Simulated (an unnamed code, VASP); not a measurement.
# Cross-check of CeSi2Pd2 between VASP and the unnamed code, part 3 of 3

Aim: how closely do two programs agree when they are given the same cell, functional and k mesh?

VASP 6.6.1 and the unnamed code.

So far. Step 3 (unnamed code: single point, PBE): The run ends at a pressure of 0.10 GPa, with forces up to 0.11 eV/Å. Step 6 (unnamed code: single point, r2SCAN): The run ends at a pressure of -0.10 GPa, with forces up to 0.028 eV/Å.

In doubt: a part-filled 4f shell, where there is one, can sit in one of many states, so energies may not be the lowest and differences between runs may mislead; derivatives with an open 4f shell can jump between states, which bears on forces and vibrations.

### 8. VASP: single point, PBEsol, DFT+U

Level of this step: PBEsol, DFT+U (Ce f 4 eV), spin-polarised from a ferromagnetic start (one magnetic atom a cell); plane waves and PAW (Ce, Pd, Si) (VASP).

A single point gives forces, pressure and levels at one fixed geometry, so differences don't come from the geometry; what else differs is listed under the comparison.

Input file INCAR:

```
SYSTEM = CeSi2Pd2
PREC = Accurate
ENCUT = 400
EDIFF = 1E-06
NELM = 150
ISMEAR = 1
SIGMA = 0.15
LREAL = .FALSE.
ALGO = Normal
GGA = PS
NBANDS = 28
ISPIN = 2
MAGMOM = 1 0 0 0 0
LDAU = .TRUE.
LDAUTYPE = 2
LDAUL = 3 -1 -1
LDAUU = 4 0 0
LDAUJ = 0 0 0
LDAUPRINT = 1
LASPH = .TRUE.
LMAXMIX = 6
AMIX = 0.2
BMIX = 1E-04
AMIX_MAG = 0.8
BMIX_MAG = 1E-04
LORBIT = 11
LWAVE = .FALSE.
LCHARG = .FALSE.
KPAR = 4
```

Input file POSCAR:

```
CeSi2Pd2
1.0
   -2.1178150268      2.1178150268      4.9530901522
    2.1178150268     -2.1178150268      4.9530901522
    2.1178150268      2.1178150268     -4.9530901522
Ce Pd Si
1 2 2
Direct
    0.0000000000      0.0000000000      0.0000000000
    0.7500000000      0.2500000000      0.5000000000
    0.2500000000      0.7500000000      0.5000000000
    0.3809020700      0.3809020700      0.0000000000
    0.6190979300      0.6190979300      0.0000000000
```

Input file KPOINTS:

```
Automatic mesh
0
Gamma
10 10 10
0 0 0
```

The projector-augmented-wave data sets are Ce, Pd and Si (PBE family, release 64).

The run is started by

```
mpirun -np 4 vasp_std
```

Numbers of over 12 decimals in the logs are rounded to 6 here.

Log:

```text
[banner, memory and clock lines left out]
running    4 mpi-ranks, on    1 nodes
[...]
[... a notice as in an earlier step ...]

 LDA part: xc-table for (Slater+PW92), standard interpolation
 POSCAR, INCAR and KPOINTS ok, starting setup
[...]
entering main loop
       N       E                     dE             d eps       ncg     rms          rms(c)
DAV:   1     0.276168657084E+03    0.27617E+03   -0.14380E+04 11440   0.127E+03
DAV:   2     0.712443554170E+01   -0.26904E+03   -0.24480E+03 13392   0.275E+02
DAV:   3    -0.344055438443E+02   -0.41530E+02   -0.39439E+02 16192   0.101E+02
DAV:   4    -0.360146203490E+02   -0.16091E+01   -0.15868E+01 17788   0.226E+01
[...]
DAV:  99    -0.339202549885E+02    0.35577E-05   -0.16833E-05 17520   0.283E-02    0.170E-02
DAV: 100    -0.339202538911E+02    0.10974E-05   -0.69928E-06 16384   0.191E-02    0.257E-03
DAV: 101    -0.339202538482E+02    0.42882E-07   -0.56435E-07  9508   0.485E-03
   1 F= -.33920254E+02 E0= -.33920158E+02  d E =-.287861E-03  mag=     0.9988
```

From OUTCAR (step 8):

```text
  Total       -1.0967344     -1.0967344     -0.7389014      0.0000000      0.0000000      0.0000000
  in kB      -19.7742391    -19.7742391    -13.3224721      0.0000000      0.0000000      0.0000000
  external PRESSURE =     -17.6236501 kB  Pullay stress =       0.0000000 kB

 POSITION                                       TOTAL-FORCE (eV/Angst)
 -----------------------------------------------------------------------------------
      0.00000      0.00000      0.00000        -0.000000     -0.000000      0.000000
      0.00000      2.11782      2.47655        -0.000000     -0.000000      0.000000
      2.11782      0.00000      2.47655        -0.000000     -0.000000      0.000000
      0.00000      0.00000      3.77328        -0.000000     -0.000000     -0.299865
      0.00000      0.00000      6.13290         0.000000      0.000000      0.299865
 -----------------------------------------------------------------------------------
    total drift:                                0.000000     -0.000000     -0.000000

  FREE ENERGIE OF THE ION-ELECTRON SYSTEM (eV)
  ---------------------------------------------------
  free  energy   TOTEN  =       -33.9202538482 eV

  energy  without entropy=      -33.9199659870  energy(sigma->0) =      -33.92015789

 magnetization (x)
# of ion       s       p       d       f       tot
--------------------------------------------------
    1       -0.002  -0.003   0.019   0.950   0.964
    2       -0.001   0.002  -0.001   0.000   0.000
    3       -0.001   0.002  -0.001   0.000   0.000
    4       -0.001  -0.001   0.000   0.000  -0.003
    5       -0.001  -0.001   0.000   0.000  -0.003
--------------------------------------------------
tot         -0.006  -0.002   0.017   0.950   0.960

[... 2 parts as in an earlier step ...]

[... 1 further part left out ...]
[key lines of the parts left out:]
E-fermi :   9.1029
```

DFT+U on an f shell has many metastable occupations, and no search among them was made.

### 9. The unnamed code: single point, PBEsol, DFT+U

The same cell, functional, mesh and smearing now go to the unnamed code, which takes its cutoff from its data sets.

Input file input.yaml:

```yaml
crystal:
  lattice:
    - [-2.1178150268, 2.1178150268, 4.9530901522]
    - [2.1178150268, -2.1178150268, 4.9530901522]
    - [2.1178150268, 2.1178150268, -4.9530901522]
  atoms:
    - { symbol: Ce, position: [0.0, 0.0, 0.0], spin: 1.0 }
    - { symbol: Pd, position: [0.75, 0.25, 0.5] }
    - { symbol: Pd, position: [0.25, 0.75, 0.5] }
    - { symbol: Si, position: [0.38090207, 0.38090207, 0.0] }
    - { symbol: Si, position: [0.61909793, 0.61909793, 0.0] }
hamiltonian:
  xc: pbesol
  pseudopotentials: { kind: paw }
  hubbard: { sites: [{ species: Ce, l: f, u_eff: 4.0 }] }
magnetization:
  spin_polarized: true
kpoints:
  mp_grid: { grid: [10, 10, 10] }
scf:
  occupations: { method: methfessel_paxton, width: 0.15 }
  n_extra_bands: 7
output:
  forces: true
  stress: true
  eigenvalues: true
  write_density: true
  write_potential: true
  elf: true
  volumetric_format: npy
```

The run is started by

```
dft run input.yaml --threads 2 --pin off --max-ram 4608MiB --backend cpu --events-out ev --progress --plain --runs-dir out
```

Log:

```text
Ce: projections on atomic orbitals take those of the free atom [Kr 4d10] 4f1 5s2 5p6 5d1 6s2, of charge +0.00 (hamiltonian.pseudopotentials.projection_atoms); the dataset's partial waves leave at most 1.4e-5 of an orbital's norm unspanned inside its sphere
[...]
k-point 1 ↑: bands = [... 24 lower, 12.4684, 13.1663, 13.6717, 13.9143, 13.9799, 15.2555, 16.4949, 17.2260, ... 3 higher]
  k-point 2 ↑: bands = [... 24 lower, 12.4604, 13.3168, 13.8721, 14.0900, 14.1109, 14.5246, 17.0221, 17.3253, ... 3 higher]
  k-point 170 ↓: bands = [... 24 lower, 13.9359, 13.9377, 15.0869, 15.3522, 17.2595, 17.5538, 17.6064, 17.6628, ... 3 higher]
Occupation matrices written to <dir>
[key lines of the parts left out:]
SCF converged after 18 iterations (8 of them in the search for the orbital order of the open f shells)
Magnetization: 1.0133 μB (28.5067 up, 27.4933 down)
Free energy (F): -21545.061667 eV
Fermi energy:    14.673341 eV
P = ⅓ Tr σ = -1.7337 GPa (-17.337 kbar)
```

It took 2.6 min on 2 threads of Arm Neoverse V2, shared host; peak memory 1.3 GiB.

The run ends at a pressure of -1.73 GPa, with forces up to 0.31 eV/Å.

### 10. Comparison

What differs besides the data sets and the points named for the pairs above, as far as they apply: U acts on the PAW sphere in VASP and on atomic orbitals in the unnamed code, so only states and trends compare; the unnamed code makes its cores anew for this functional, VASP keeps those of its PBE data sets. Total energies have different zeros and are not compared.

Both answers:

```csv
quantity,unnamed code,VASP,difference
pressure (GPa),-1.73,-1.76,+0.03
total moment (μB),1.01,1.00,+0.01
moment on Ce1 (μB),0.97,0.96,+0.01
```

Forces (eV/Å; atoms numbered as in POSCAR):

```csv
atom,"unnamed code x, y, z","VASP x, y, z"
Ce1,"0.000, 0.000, 0.000","0.000, 0.000, 0.000"
Pd2,"0.000, 0.000, -0.004","0.000, 0.000, 0.000"
Pd3,"0.000, 0.000, 0.004","0.000, 0.000, 0.000"
Si4,"0.000, 0.000, -0.308","0.000, 0.000, -0.300"
Si5,"0.000, 0.000, 0.308","0.000, 0.000, 0.300"
```

The forces differ by 3.4 meV/Å r.m.s., which is 3.1 % of the r.m.s. force of 0.11 eV/Å (both taken over all components). The unnamed code's pressure holds a Pulay correction of 0.04 GPa; VASP's holds none.

### 11. Results

```
r.m.s. force difference (single point, PBE)              : 8.5 meV/Å
difference in moment on Ce1 (single point, r2SCAN)       : 0.013 μB
r.m.s. force difference (single point, r2SCAN)           : 8.7 meV/Å
difference in total moment (single point, PBEsol, DFT+U) : 0.015 μB
```

In words: The r.m.s. force difference is 8.7 meV/Å (single point, r2SCAN), within the 12 meV/Å picked in this series as the mark of a large difference. How closely two codes agree says nothing of how well the functional describes the real material.

[Lines on the potential files, build, host, timing and source positions are cut from VASP's logs without a mark.]

[Logs are printed without paths, hosts, clocks, repeated set-up lines and the standing remarks that a program may print on its own settings, such as how far it seeks lower states.]

[Hosts, paths, dates, database ids (printed as entryN), source tags and the programs' standing remarks are cut or masked in the printed files.]
